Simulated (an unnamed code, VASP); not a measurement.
# MoP in two plane-wave programs

One calculation is typed for both programs; each brings its own data sets. How far apart do they land? The cell is taken from a series of runs on this material, whose earlier steps may have relaxed, scaled, displaced or heated it; both programs get it as it stands.

Program: the unnamed code. Level of theory: plane waves, with VASP 6.6.1 beside it; RPBE. Results are calculated unless marked as measured.

**1. The starting structure**

The structure is hexagonal, space group P-6m2 (No. 187). Conventional cell: a = 3.257 Å, b = 3.257 Å, c = 3.206 Å, α = 90.00°, β = 90.00°, γ = 120.00°. Nearest to Mo lie 6 P at 2.47 Å. P has 6 Mo at 2.47 Å nearest. Farther neighbours are not listed.

**2. The unnamed code: relaxation of cell and atoms, RPBE**

The unnamed code runs on its default PAW (the set named soft_2) files.

The relaxed volume is the usual yardstick between codes: in a stiff, nearly cubic crystal its relative difference is about their pressure difference at one cell divided by the bulk modulus.

File input.yaml:

```yaml
crystal:
  lattice:
    - [3.2570451097, 0.0, 0.0]
    - [-1.6285225549, 2.8206838063, 0.0]
    - [0.0, 0.0, 3.2064189309]
  atoms:
    - { symbol: Mo, position: [0.0, 0.0, 0.0] }
    - { symbol: P, position: [0.3333333333, 0.6666666667, 0.5] }
kpoints:
  mp_grid: { grid: [15, 15, 12] }
hamiltonian:
  xc: rpbe
scf:
  occupations: { method: methfessel_paxton, width: 0.15 }
output:
  forces: true
  stress: true
  eigenvalues: true
relax:
  adjacent_minimum: "off"
  f_tol: 0.001
  max_steps: 60
  cell: { stress_tol: 0.01 }
```

Command:

```
$ dft run input.yaml --threads 4 --pin off --max-ram 7168MiB --backend cpu --events-out ev --progress --plain --runs-dir out
```

Numbers of over 12 decimals in the logs are rounded to 6 here.

What it wrote:

```text
Engine: dft, aarch64-unknown-linux-gnu
Pseudopotentials: kind: paw
Pseudopotential: Mo, paw, valence charge 14, recommended cutoff 420 eV (normal), Mo.paw
Pseudopotential: P, paw, valence charge 5, recommended cutoff 420 eV (normal), P.paw
Functional definition: RPBE
  parameter kappa = 0.804
  parameter beta = 0.066725
  exchange = rpbe_x(kappa = kappa, mu = beta*pi^2/3)
  correlation = pbe_c(beta = beta)
Crystal: 2 atoms, lattice volume = 29.458 Å³
Basis set: ecut = 420 eV, 599 PW (Γ), exchange–correlation on 48×48×48 points (8 copies of the dense FFT grid, shifted against one another)
Bands: 14, of which v1, the nominal top of the filled ones, is band 10 counted from 1 (9 counted from 0)
Symmetry: 12 space group operations
Space group: P-6m2 (ITA 187), of the structure as read, at distance tolerance 3.1e-5 Å
k-points: 189 of 2700 (time reversal used)
Non-local potential: Mo, projectors of the file, l = 0: 3, l = 1: 2, l = 2: 2, l = 3: 1
Non-local potential: P, projectors of the file, l = 0: 2, l = 1: 2, l = 2: 2
PAW form: soft (Blöchl's): semilocal exchange-correlation on the pseudo side does not see the compensation charge
PAW frozen core: Mo, regenerated for the run's functional, and the local potential with it (the file was generated under x = pbe(κ = 0.804, μ = 0.219515), c = pbe(β = 0.066725))
PAW frozen core: P, regenerated for the run's functional, and the local potential with it (the file was generated under x = pbe(κ = 0.804, μ = 0.219515), c = pbe(β = 0.066725))
PAW one-centre angular grid: Mo, 590 points (default); XC on 64 Gauss nodes
PAW one-centre angular grid: P, 110 points (default); XC on 64 Gauss nodes
Initial density: superposition of atomic densities (neutral atoms: chi_scale 0, normalization atom), corrected by the library's trained network
Initial wavefunctions: pseudopotential atomic-orbital guess
Functional: x = rpbe, c = pbe(β = 0.066725)
SCF iter   1: F=—  HF=-5723.236986 eV  |F-HF|=—  |Δ(HF+E_count)|=         —  Δρ=6.98e-3  dr2=5.72e-3  ethr=1.77e-3  ⟨swp⟩=5.0  Hψ=15473  notcnv=0
preconditioner: auto → none  [metal: Δε(μ)=0.008 eV  Ē_g=8.639 eV  σ=0.150 eV  W_gap=0.04  n_scr=8 (ndim 8)  ℏωp=22.7 eV  f_vac=0.000  D(μ)=1.07/eV (n_scr^D=8)  sad-step TF]
SCF iter   2: F=—  HF=-5723.238385 eV  |F-HF|=—  |Δ(HF+E_count)|=   1.40e-3  S|Δr|=    0.00e0  Δρ=4.04e-3  dr2=2.02e-3  ethr=3.01e-5  ⟨swp⟩=1.1  Hψ=4190  notcnv=0
SCF iter   3: F=—  HF=-5723.239277 eV  |F-HF|=—  |Δ(HF+E_count)|=   8.93e-4  S|Δr|=    0.00e0  Δρ=2.56e-4  dr2=1.16e-5  ethr=1.06e-5  ⟨swp⟩=2.0  Hψ=3645  notcnv=0
SCF iter   4: F=—  HF=-5723.239279 eV  |F-HF|=—  |Δ(HF+E_count)|=   1.28e-6  S|Δr|=    0.00e0  Δρ=6.10e-5  dr2=6.41e-7  ethr=6.09e-8  ⟨swp⟩=2.0  Hψ=4232  notcnv=0
SCF iter   5: F=-5723.239279 eV  HF=-5723.239279 eV  |F-HF|=3.02e-9  |Δ(HF+E_count)|=   1.17e-7  S|Δr|=    0.00e0  Δρ=1.73e-5  dr2=5.78e-8  ethr=5.26e-10  ⟨swp⟩=6.7  Hψ=12330  notcnv=0
SCF 1 converged in 5 iterations: F = -5723.239279 eV  dr2 = 5.78e-8
  greatest PAW one-centre occupation: 0.998 electrons in one spin orbital (limit 2), on the Mo atom at site 0 (counted from 0), in its partial waves of l = 0
relax step   1: F+E_penalty+E_count = -5723.23927863 eV  Δ(F+E_penalty+E_count) = +0.000e0 eV  max|allowed force component| = 2.776e-17 eV/Å  Δτ_max = 0.0000 Å  P = -0.029 GPa  Ω = 29.458 Å³  (5 SCF iters, dr2 threshold 1.00e-7 eV, accepted)
[...]
relax step   2: F+E_penalty+E_count = -5723.23928047 eV  Δ(F+E_penalty+E_count) = -1.841e-6 eV  max|allowed force component| = 2.776e-17 eV/Å  Δτ_max = 0.0000 Å  P = +0.010 GPa  Ω = 29.451 Å³  energy of the carried Pulay correction = +1.624e-6 eV  (3 SCF iters, dr2 threshold 2.89e-9 eV, accepted)
[...]
relax step   3: F+E_penalty+E_count = -5723.23928026 eV  Δ(F+E_penalty+E_count) = +2.147e-7 eV  max|allowed force component| = 2.313e-17 eV/Å  Δτ_max = 0.0000 Å  P = -0.001 GPa  Ω = 29.453 Å³  energy of the carried Pulay correction = +1.115e-6 eV  (3 SCF iters, dr2 threshold 1.02e-9 eV, accepted)
[...]
relax step   4: F+E_penalty+E_count = -5723.23927848 eV  Δ(F+E_penalty+E_count) = +1.774e-6 eV  max|allowed force component| = 3.701e-17 eV/Å  Δτ_max = 0.0000 Å  P = -0.001 GPa  Ω = 29.453 Å³  stress off target by 1.72e-3 GPa  SCF on the basis re-selected at this cell (its energy is not comparable with the rows above)  (4 SCF iters)
basis re-selected at this cell: Δ(F+E_penalty+E_count) = +1.774e-6 eV, ΔP = +0.000 GPa vs the last step (what re-selecting the basis moved, of the pressure what is left beyond the Pulay correction that the steps carried, after the strain that the cell walked since its last selection, with what the two solves' SCF thresholds leave and, on support functions, any second-order correction that the steps lacked; it is no m [...]
SCF converged after 4 iterations
Stability not checked: this state was not tested for a lower state beside it, because cold or Methfessel-Paxton smearing, or corrected tetrahedra, fill the levels in a way that the test cannot read (fill_not_monotonic; see scf.lower_state_search)
Free energy (F): -5723.239278 eV
Harris-Foulkes:  -5723.239278 eV  (|F-HF|=0.00e0)
Internal energy: -5723.238122 eV  (E = F + TS)
E sigma→0 (E₀):  -5723.238989 eV
Entropy (-TS):   -0.001157 eV (-0.578 meV/atom)
Fermi energy:    16.803951 eV
--- Per-component energies (eV) ---
  E_band       = -70.323162
  E_kinetic    = 515.554927
  E_local      = -1043.037275  (includes V_loc(G=0)·N_el)
  E_nonlocal   = 174.505651
  E_hartree    = 362.652792
  E_xc         = -247.105918
  E_vxc        = -292.322490  (∫ρ·V_xc dr)
  E_paw        = -3780.562413  (= ΣΔE_a)
  E_vpaw       = -150.329629  (= ΣTr[D̂ρ^β])
  E_aug_tail   = 0.000058  (compensation charges beyond the density's cutoff)
  E_ewald      = -1705.124311
  E_core_change = -0.121633  (= ΣΔE_core)
  E_smearing   = -0.001157  (= −TS)
  E_closure    = -0.000000  (closes the sum)
  Σ components = -5723.239278   (vs F -5723.239278, Δ=0.00e0)
--- Forces (eV/Å), atoms counted from 1 ---
  atom   1  Mo    -0.00000000     0.00000000    -0.00000000
  atom   2  P     -0.00000000     0.00000000    -0.00000000
  max |Σ_I F_I| component: 2.41e-16 eV/Å
--- Stress (GPa, compression-positive) ---
       -0.000875       0.000000      -0.000000
        0.000000      -0.000875      -0.000000
       -0.000000      -0.000000      -0.001718
  P = ⅓ Tr σ = -0.0012 GPa (-0.012 kbar)
--- Band table (eV; the first three rows and the last of 189) ---
  k-point 0: bands = [... 6 lower, 13.5647, 13.5647, 16.1438, 17.0748, 17.0748, 20.8311, 20.8311, 22.2638]
  k-point 1: bands = [... 6 lower, 13.6167, 13.6167, 16.0908, 16.7967, 16.7967, 21.0444, 21.0444, 22.3645]
  k-point 2: bands = [... 6 lower, 13.7622, 13.7622, 16.1489, 16.2083, 16.2083, 21.2525, 21.2525, 22.6335]
  k-point 188: bands = [... 6 lower, 11.1900, 13.6056, 15.5674, 18.3205, 19.9335, 20.8544, 21.0336, 21.6231]
--- Relaxed structure (3 steps of the walk, 3 accepted, 1 SCFs on fresh bases) ---
  F+E_penalty+E_count = -5723.23927848 eV   max|allowed force component| = 3.701e-17 eV/Å   (the final SCF, on the basis selected at the relaxed cell)
  cell:  # Å, volume = 29.4533 Å³
    - [3.256784, 2.886514526942568e-11, 0]
    - [-1.628392, 2.820458, 0]
    - [0, 0, 3.206458]
  atoms:
    - { symbol: Mo, position: [0, -3.7007434155248937e-17, 0] }
    - { symbol: P, position: [0.333333, 0.666667, 0.5] }
```

Run time: 6.4 s. Hardware: 4 threads of Arm Neoverse V2, shared host; peak memory 0.42 GiB.

**3. VASP: relaxation of cell and atoms, RPBE**

The same cell, functional, mesh and smearing now go to VASP, with its own data sets.

Lines of VASP's logs that name or quote its potential files are left out.

File INCAR:

```
SYSTEM = MoP
PREC = Accurate
ENCUT = 500
EDIFF = 1E-07
NELM = 120
ISMEAR = 1
SIGMA = 0.15
LREAL = .FALSE.
ALGO = Normal
GGA = RP
NBANDS = 15
LASPH = .TRUE.
LORBIT = 11
LWAVE = .FALSE.
LCHARG = .FALSE.
ISIF = 3
IBRION = 2
NSW = 80
EDIFFG = -0.005
GGA_COMPAT = .FALSE.
NELMIN = 4
KPAR = 2
```

File POSCAR:

```
MoP
1.0
    3.2570450000      0.0000000000      0.0000000000
   -1.6285230000      2.8206840000      0.0000000000
    0.0000000000      0.0000000000      3.2064190000
Mo P
1 1
Direct
    0.0000000000      0.0000000000      0.0000000000
    0.3333334357      0.6666666667      0.4999998441
```

File KPOINTS:

```
Automatic mesh
0
Gamma
15 15 12
0 0 0
```

Potentials, in the order of the species: Mo_sv and P (PBE family, release 64).

Command:

```
$ mpirun -np 2 vasp_std
```

What it wrote:

```text
[banner, memory and clock lines left out]
running    2 mpi-ranks, on    1 nodes
 distrk:  each k-point on    1 cores,    2 groups
 distr:  one band on    1 cores,    1 groups

 POSCAR found type information on POSCAR MoP
 POSCAR found :  2 types and       2 ions
|                                                                             |
|               ----> ADVICE to this user running VASP <----                  |
|                                                                             |
|     You enforced a specific xc type in the INCAR file but a different       |
|     [... a line on the potential file left out ...]
|     I HOPE YOU KNOW WHAT YOU ARE DOING!                                     |
|                                                                             |

 LDA part: xc-table for (Slater+PW92), standard interpolation
 POSCAR, INCAR and KPOINTS ok, starting setup
 FFT: planning ... GRIDC
 FFT: planning ... GRID_SOFT
 FFT: planning ... GRID
 WAVECAR not read
 entering main loop
       N       E                     dE             d eps       ncg     rms          rms(c)
DAV:   1     0.114036314423E+03    0.11404E+03   -0.97551E+03  5678   0.116E+03
DAV:   2    -0.153217482748E+02   -0.12936E+03   -0.12647E+03  7070   0.319E+02
DAV:   3    -0.176814274166E+02   -0.23597E+01   -0.23421E+01  6895   0.412E+01
DAV:   4    -0.176928557505E+02   -0.11428E-01   -0.11426E-01  6874   0.326E+00
DAV:   5    -0.176929580688E+02   -0.10232E-03   -0.10232E-03  7014   0.291E-01    0.203E+01
DAV:   6    -0.167459743198E+02    0.94698E+00   -0.42168E+00  6160   0.172E+01    0.501E+00
DAV:   7    -0.167075033771E+02    0.38471E-01   -0.22731E-01  5824   0.404E+00    0.384E+00
DAV:   8    -0.166987100914E+02    0.87933E-02   -0.33307E-02  7133   0.156E+00    0.331E-01
DAV:   9    -0.166987124429E+02   -0.23515E-05   -0.72120E-04  6356   0.267E-01    0.205E-01
DAV:  10    -0.166988096160E+02   -0.97173E-04   -0.28174E-04  6748   0.165E-01    0.306E-02
DAV:  11    -0.166988101372E+02   -0.52123E-06   -0.24410E-05  6608   0.477E-02    0.232E-02
DAV:  12    -0.166988095050E+02    0.63226E-06   -0.16001E-06  6713   0.101E-02    0.152E-03
DAV:  13    -0.166988092997E+02    0.20529E-06   -0.76202E-08  4498   0.266E-03    0.116E-03
DAV:  14    -0.166988092902E+02    0.94910E-08   -0.77775E-09  3073   0.798E-04
   1 F= -.16698809E+02 E0= -.16698426E+02  d E =-.166988E+02
 curvature:   0.00 expect dE= 0.000E+00 dE for cont linesearch  0.000E+00
 trial: gam= 0.00000 g(F)=  0.502E-42 g(S)=  0.422E-04 ort = 0.000E+00 (trialstep = 0.100E+01)
 search vector abs. value=  0.422E-04
 bond charge predicted
       N       E                     dE             d eps       ncg     rms          rms(c)
DAV:   1    -0.166994236175E+02   -0.61432E-03   -0.14484E-02  5824   0.135E+00    0.279E-01
DAV:   2    -0.166988458713E+02    0.57775E-03   -0.25590E-03  5789   0.475E-01    0.487E-02
DAV:   3    -0.166987970021E+02    0.48869E-04   -0.94378E-05  6209   0.706E-02    0.247E-02
DAV:   4    -0.166987892236E+02    0.77785E-05   -0.43091E-05  6083   0.563E-02    0.149E-02
DAV:   5    -0.166987908948E+02   -0.16712E-05   -0.75251E-07  7350   0.768E-03    0.987E-03
DAV:   6    -0.166987926372E+02   -0.17424E-05   -0.36860E-07  6062   0.456E-03    0.515E-04
DAV:   7    -0.166987926303E+02    0.69413E-08   -0.17904E-08  2961   0.113E-03
   2 F= -.16698793E+02 E0= -.16698408E+02  d E =0.166599E-04
 trial-energy change:    0.000017  1 .order    0.000019   -0.000042    0.000080
 step:   0.3723(harm=  0.3442)  dis= 0.00000  next Energy=   -16.698817 (dE=-0.799E-05)
 bond charge predicted
       N       E                     dE             d eps       ncg     rms          rms(c)
DAV:   1    -0.166990691765E+02   -0.27654E-03   -0.57104E-03  5824   0.850E-01    0.174E-01
DAV:   2    -0.166988438970E+02    0.22528E-03   -0.10189E-03  5782   0.299E-01    0.306E-02
DAV:   3    -0.166988232691E+02    0.20628E-04   -0.37985E-05  6202   0.447E-02    0.155E-02
DAV:   4    -0.166988188588E+02    0.44104E-05   -0.17026E-05  6083   0.354E-02    0.924E-03
DAV:   5    -0.166988183128E+02    0.54596E-06   -0.30266E-07  7273   0.486E-03    0.617E-03
DAV:   6    -0.166988174317E+02    0.88114E-06   -0.14285E-07  5445   0.285E-03    0.299E-04
DAV:   7    -0.166988174309E+02    0.72578E-09   -0.77319E-09  2870   0.785E-04
   3 F= -.16698817E+02 E0= -.16698434E+02  d E =-.814072E-05
 curvature:  -0.17 expect dE=-0.606E-07 dE for cont linesearch -0.436E-07
 trial: gam= 0.00000 g(F)=  0.221E-43 g(S)=  0.353E-06 ort =-0.327E-05 (trialstep = 0.874E+00)
 search vector abs. value=  0.353E-06
 reached required accuracy - stopping structural energy minimisation
```

From OUTCAR (step 3):

```text
ion  position               nearest neighbor table
   1  0.000  0.000  0.000-   2 2.47   2 2.47   2 2.47   2 2.47   2 2.47   2 2.47
   2  0.333  0.667  0.500-   1 2.47   1 2.47   1 2.47   1 2.47   1 2.47   1 2.47

  LATTYP: Found a hexagonal cell.
 ALAT       =     3.2570450000
 C/A-ratio  =     0.9844564628

 Subroutine GETGRP returns: Found 12 space group operations
 (whereof 12 operations were pure point group operations)

The static configuration has the point symmetry D_3h.

 Found    189 irreducible k-points:

   k-points           NKPTS =    189   k-points in BZ     NKDIM =    189   number of bands    NBANDS=     15

   dimension x,y,z NGX =    24 NGY =   24 NGZ =   24
   dimension x,y,z NGXF=    48 NGYF=   48 NGZF=   48

   ENCUT  =  500.0 eV  36.75 Ry    6.06 a.u.   5.94  5.94  5.85*2*pi/ulx,y,z

   NELECT =      19.0000    total number of electrons

 k-points in reciprocal lattice and weights: Automatic mesh
   0.00000000  0.00000000  0.00000000       0.000
   0.06666667 -0.00000000  0.00000000       0.002
   0.13333333 -0.00000000  0.00000000       0.002
   0.20000000 -0.00000000  0.00000000       0.002
   0.26666667 -0.00000000  0.00000000       0.002
   0.33333333 -0.00000000  0.00000000       0.002
   0.40000000 -0.00000000  0.00000000       0.002
   0.46666667  0.00000000  0.00000000       0.002
   0.06666667  0.06666667  0.00000000       0.002
[...]
0.33333333  0.26666667  0.50000000       0.004
   0.33333333  0.33333333  0.50000000       0.001

 average (electrostatic) potential at core
       1 -70.4227       2 -77.8093

 E-fermi :  11.5984

 k-point     1 :       0.0000    0.0000    0.0000
  band No.  band energies     occupation
    ...
      5      -2.1414      2.00000
      6       7.5916      2.00000
      7       8.3589      2.00000
      8       8.3589      2.00000
      9      10.9463      2.00000
     10      11.8714     -0.02733
     11      11.8714     -0.02733
     12      15.6293      0.00000
     13      15.6293      0.00000
     14      17.0654      0.00000
    ...

 k-point     2 :       0.0667   -0.0000    0.0000
  band No.  band energies     occupation
    ...
      5      -2.0624      2.00000
      6       7.5434      2.00000
      7       8.2906      2.00000
      8       8.4264      2.00000
      9      10.4608      2.00000
     10      11.8397     -0.04532
     11      12.4198     -0.00000
     12      15.2734      0.00000
     13      15.4680      0.00000
     14      17.3662      0.00000
    ...

 k-point     3 :       0.1333   -0.0000    0.0000
  band No.  band energies     occupation
    ...
      5      -1.8312      2.00000
      6       7.2692      2.00000
      7       8.2583      2.00000
      8       8.6224      2.00000
      9       9.7701      2.00000
     10      11.7518     -0.05469
     11      13.2876     -0.00000
     12      14.5087     -0.00000
     13      15.0752      0.00000
     14      18.0387      0.00000
    ...

  Total        0.0025646      0.0025646      0.0012086     -0.0000000     -0.0000000      0.0000000
  in kB        0.1395730      0.1395730      0.0657747     -0.0000000     -0.0000000      0.0000000
  external PRESSURE =       0.1149736 kB  Pullay stress =       0.0000000 kB

  energy-cutoff  :      500.00
  volume of cell :       29.44
      direct lattice vectors                 reciprocal lattice vectors
     3.256493558  0.000000000  0.000000000     0.307078759  0.177292040  0.000000000
    -1.628247279  2.820206437 -0.000000000    -0.000000000  0.354583972  0.000000000
     0.000000000 -0.000000000  3.205490638    -0.000000000  0.000000000  0.311964723

 POSITION                                       TOTAL-FORCE (eV/Angst)
 -----------------------------------------------------------------------------------
      0.00000      0.00000      0.00000        -0.000000     -0.000000      0.000000
      0.00000      1.88014      1.60274         0.000000      0.000000      0.000000
 -----------------------------------------------------------------------------------
    total drift:                               -0.000035      0.000004      0.000005

  FREE ENERGIE OF THE ION-ELECTRON SYSTEM (eV)
  ---------------------------------------------------
  free  energy   TOTEN  =       -16.6988174309 eV

  energy  without entropy=      -16.6976675186  energy(sigma->0) =      -16.69843413

 reached required accuracy - stopping structural energy minimisation

 total charge
# of ion       s       p       d       tot
------------------------------------------
    1        2.264   6.184   4.079  12.527
    2        1.013   1.499   0.000   2.513
--------------------------------------------------
tot          3.278   7.683   4.079  15.040

[... 3 further parts left out ...]
```

CONTCAR:

```
MoP
   1.00000000000000
     3.2564935581087484    0.0000000000977497    0.0000000000000000
    -1.6282472788850668    2.8202064371179376   -0.0000000000000000
     0.0000000000000000   -0.0000000000000000    3.2054906378469590
  Mo              P
     1     1
Direct
     0.0000000000000000    0.0000000000000000    0.0000000000000000
     0.3333334356999984    0.6666666667000030    0.4999998441000031
```

**4. Side by side**

Known differences besides the potentials themselves: the cutoff is 420 eV in the unnamed code and 500 eV in VASP; the unnamed code makes its cores anew for this functional, VASP keeps those of its PBE data sets; the unnamed code adds a Pulay correction to the stress that steers its cell, VASP none. Total energies have different zeros and are not compared.

Compared:

```tsv
quantity	unnamed code	VASP	difference
volume (Å³)	29.45	29.44	+0.05 %
edge a after relaxation, in the typed setting (Å)	3.257	3.256	+0.01 %
edge c after relaxation, in the typed setting (Å)	3.207	3.205	+0.03 %
```

[end of part 1 of 2]

[Lines on the potential files, build, host, timing and source positions are cut from VASP's logs without a mark.]

[Logs are printed without paths, hosts, clocks, repeated set-up lines and the standing remarks that a program may print on its own settings, such as how far it seeks lower states.]

[Hosts, paths, dates, database ids (printed as entryN), source tags and the programs' standing remarks are cut or masked in the printed files.]

[VASP runs that did not converge can be left out without a line of their own.]
